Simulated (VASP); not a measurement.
# A slab model of a single sheet of Al2ZnS4, part 3 of 3

Aim: model a single sheet of Al2ZnS4 by a slab and find how far its highest filled level lies below the vacuum.

VASP 6.6.1; PBEsol; plane waves and PAW (S, Al, Zn).

So far. Step 2 (Surface relaxation): The run ended after 12 ionic steps, 0.035 eV below its first step, once the forces on the free atoms met EDIFFG = -0.03. Step 3 (Vacuum level and density of states): The vacuum level lies 3.25 eV above the Fermi level at the upper face; the two faces differ by 3.32 eV, the step that the slab's dipole of -0.215 e·Å makes.

### 5. Slab, other settings

This step: PBEsol; plane waves and PAW (S, Al, Zn) (VASP 6.6.1).

The run is repeated with some settings moved, to see what they change.

INCAR

```
SYSTEM = Al2ZnS4
PREC = Normal
ENCUT = 300
EDIFF = 1E-06
NELM = 120
ISMEAR = 0
SIGMA = 0.05
LREAL = On
ALGO = Fast
GGA = PS
NBANDS = 33
LORBIT = 11
LWAVE = .FALSE.
LCHARG = .FALSE.
KPAR = 4
IDIPOL = 3
LDIPOL = .TRUE.
DIPOL = 0.5 0.5 0.5
LVHAR = .TRUE.
LVACPOTAV = .TRUE.
LMAXMIX = 6
```

POSCAR

```
Al2ZnS4
1.0
    3.6848735720      0.0000000000      0.0000000000
   -1.8424367860      3.1911941230      0.0000000000
    0.0000000000      0.0000000000     23.9971466328
S Al Zn
4 2 1
Direct
    0.0000000000      0.0000000000      0.6877466542
    0.6666666670      0.3333333330      0.5570276422
    0.0000000000      0.0000000000      0.4518161243
    0.6666666670      0.3333333330      0.3157566458
    0.6666666670      0.3333333330      0.6488249233
    0.3333333330      0.6666666670      0.4974146759
    0.0000000000      0.0000000000      0.3401673162
```

KPOINTS

```
Automatic mesh
0
Gamma
9 9 1
0 0 0
```

PAW data sets: S, Al and Zn (PBE family, release 64).

Launch:

```
$ mpirun -np 4 vasp_std
```

Output:

```text
[banner, memory and clock lines left out]
running    4 mpi-ranks, on    1 nodes
 distrk:  each k-point on    1 cores,    4 groups
 distr:  one band on    1 cores,    1 groups

 POSCAR found type information on POSCAR S AlZn
 POSCAR found :  3 types and       7 ions
|                                                                             |
|               ----> ADVICE to this user running VASP <----                  |
|                                                                             |
|     You have a (more or less) 'small supercell' and for smaller cells       |
|     it is recommended to use the reciprocal-space projection scheme!        |
|     The real-space optimization is not efficient for small cells and it     |
|     is also less accurate ...                                               |
|     Therefore, set LREAL=.FALSE. in the INCAR file.                         |
|                                                                             |

 [... a notice as in an earlier step ...]

 LDA part: xc-table for (Slater+PW92), standard interpolation
 POSCAR, INCAR and KPOINTS ok, starting setup
 FFT: planning ... GRIDC
 FFT: planning ... GRID_SOFT
 FFT: planning ... GRID
 WAVECAR not read
 entering main loop
       N       E                     dE             d eps       ncg     rms          rms(c)
DAV:   1     0.200474796283E+03    0.20047E+03   -0.12401E+04   832   0.686E+02
DAV:   2    -0.991220346803E+01   -0.21039E+03   -0.20371E+03  1021   0.188E+02
DAV:   3    -0.342501027162E+02   -0.24338E+02   -0.24128E+02   992   0.687E+01
DAV:   4    -0.350547698025E+02   -0.80467E+00   -0.80373E+00  1094   0.133E+01
DAV:   5    -0.350725030987E+02   -0.17733E-01   -0.17730E-01  1048   0.188E+00    0.126E+01
RMM:   6    -0.335191839686E+02    0.15533E+01   -0.25969E+00   988   0.759E+00    0.938E+00
RMM:   7    -0.334972746778E+02    0.21909E-01   -0.13125E+00   952   0.514E+00    0.259E+00
RMM:   8    -0.335719789350E+02   -0.74704E-01   -0.27307E-01  1050   0.249E+00    0.268E+00
RMM:   9    -0.334303266299E+02    0.14165E+00   -0.46132E-02   952   0.111E+00    0.813E-01
RMM:  10    -0.334203735183E+02    0.99531E-02   -0.49446E-02   975   0.933E-01    0.586E-01
RMM:  11    -0.334132369669E+02    0.71366E-02   -0.64841E-03  1032   0.428E-01    0.353E-01
RMM:  12    -0.334107083242E+02    0.25286E-02   -0.12172E-03  1136   0.163E-01    0.121E-01
RMM:  13    -0.334105795093E+02    0.12881E-03   -0.47297E-04  1042   0.117E-01    0.655E-02
RMM:  14    -0.334105687486E+02    0.10761E-04   -0.30984E-04  1030   0.693E-02    0.361E-02
RMM:  15    -0.334106191541E+02   -0.50406E-04   -0.40824E-05  1050   0.308E-02    0.610E-02
RMM:  16    -0.334106337424E+02   -0.14588E-04   -0.69203E-05  1027   0.277E-02    0.571E-02
RMM:  17    -0.334106136980E+02    0.20044E-04   -0.10164E-05   986   0.141E-02    0.295E-02
RMM:  18    -0.334106256961E+02   -0.11998E-04   -0.56738E-06   913   0.835E-03    0.147E-02
RMM:  19    -0.334106521406E+02   -0.26444E-04   -0.50772E-06   926   0.812E-03    0.701E-03
RMM:  20    -0.334106759508E+02   -0.23810E-04   -0.33122E-06   875   0.602E-03    0.232E-03
RMM:  21    -0.334106864404E+02   -0.10490E-04   -0.94934E-07   814   0.305E-03    0.321E-03
RMM:  22    -0.334106951705E+02   -0.87301E-05   -0.39560E-07   747   0.202E-03    0.226E-03
RMM:  23    -0.334106986459E+02   -0.34754E-05   -0.12105E-07   654   0.135E-03    0.320E-03
RMM:  24    -0.334107001495E+02   -0.15035E-05   -0.66094E-08   602   0.120E-03    0.925E-04
RMM:  25    -0.334107009043E+02   -0.75483E-06   -0.17813E-08   490   0.851E-04
 [... a notice as in an earlier step ...]

   1 F= -.33410701E+02 E0= -.33408853E+02  d E =-.369492E-02
```

Run time: 21 s. Hardware: 4 MPI ranks of Intel Xeon Platinum 8175M at 2.50GHz (Skylake/Cascade Lake), shared host; peak memory 0.71 GiB; 72 s of CPU time.

From OUTCAR (step 5):

```text
The static configuration has the point symmetry C_3v.

 Found     12 irreducible k-points:

   k-points           NKPTS =     12   k-points in BZ     NKDIM =     12   number of bands    NBANDS=     33

   NELECT =      42.0000    total number of electrons

 dipolmoment           0.000000      0.000000     -0.215426 electrons x Angstroem

 E-fermi :   0.0390

 k-point     1 :       0.0000    0.0000    0.0000
  band No.  band energies     occupation
    ...
     15      -3.0354      2.00000
     16      -3.0354      2.00000
     17      -2.5695      2.00000
     18      -2.5695      2.00000
     19      -1.3408      2.00000
     20       0.1831      0.00005
     21       0.2366      0.00000
     22       0.2366      0.00000
     23       1.5489      0.00000
     24       2.0326      0.00000
    ...

 k-point     2 :       0.1111    0.0000    0.0000
  band No.  band energies     occupation
    ...
     17      -2.9840      2.00000
     18      -2.4905      2.00000
     19      -1.2283      2.00000
     20      -0.5413      2.00000
     21       0.0146      1.51072
     22       0.7517      0.00000
     23       1.9419      0.00000
     24       2.2329      0.00000
     25       2.6996      0.00000
     26       3.0412      0.00000
    ...

  Total       -2.0137861     -2.0137861     -0.3974998      0.0000000      0.0000000     -0.0000000
  in kB      -11.4337447    -11.4337447     -2.2568988      0.0000000      0.0000000     -0.0000000
  external PRESSURE =      -8.3747961 kB  Pullay stress =       0.0000000 kB

 POSITION                                       TOTAL-FORCE (eV/Angst)
 -----------------------------------------------------------------------------------
      0.00000      0.00000     16.50396        -0.000000      0.000000     -0.008609
      1.84244      1.06373     13.36707        -0.000000      0.000000      0.001026
      0.00000      0.00000     10.84230         0.000000      0.000000      0.007782
      1.84244      1.06373      7.57726         0.000000     -0.000000      0.006807
      1.84244      1.06373     15.56995        -0.000000      0.000000      0.003613
     -0.00000      2.12746     11.93653        -0.000000     -0.000000     -0.021424
      0.00000      0.00000      8.16304        -0.000000      0.000000      0.010805
 -----------------------------------------------------------------------------------
    total drift:                               -0.000026     -0.000016      0.020276

  FREE ENERGIE OF THE ION-ELECTRON SYSTEM (eV)
  ---------------------------------------------------
  free  energy   TOTEN  =       -33.4107009043 eV

  energy  without entropy=      -33.4070059810  energy(sigma->0) =      -33.40885344

 total charge
# of ion       s       p       d       tot
------------------------------------------
    1        1.323   2.430   0.000   3.753
    2        1.324   2.435   0.000   3.760
    3        1.329   2.402   0.000   3.731
    4        1.320   2.421   0.000   3.741
    5        0.378   0.366   0.000   0.743
    6        0.344   0.317   0.000   0.661
    7        0.581   0.543   9.790  10.914
--------------------------------------------------
tot          6.599  10.914   9.790  27.303

[... 8 parts as in an earlier step ...]

[... 5 further parts left out ...]
```

Settings moved on purpose: LMAXMIX = 6, LREAL = On and NBANDS = 33. The run ended without an error; the comparison shows what it cost.

Side by side:

```
                    quantity  this run  the run it repeats  difference
energy at zero smearing (eV)   -33.409             -33.412     0.00323
    free energy (TOTEN) (eV)   -33.411             -33.414     0.00323
```

The total energy moves by 0.5 meV an atom.

### 6. Results

```
work function of the slab : 3.25 eV
```

**Reading.** The work function is 3.25 eV at the upper face and 6.56 eV at the lower. The atom that ends on top (S) moved outwards by 0.01 Å, counted from the mean of all atoms. The cell in the plane was kept as given and was not relaxed here.

[Lines on the potential files, build, host, timing and source positions are cut from VASP's logs without a mark.]

[Logs are printed without paths, hosts, clocks, repeated set-up lines and the standing remarks that a program may print on its own settings, such as how far it seeks lower states.]

[Hosts, paths, dates, database ids (printed as entryN), source tags and the programs' standing remarks are cut or masked in the printed files.]

[In band tables of VASP the shares of atoms and orbitals are scaled to a sum of 1 inside the atoms' spheres.]

[Runs that stopped without an error message from VASP are left out.]
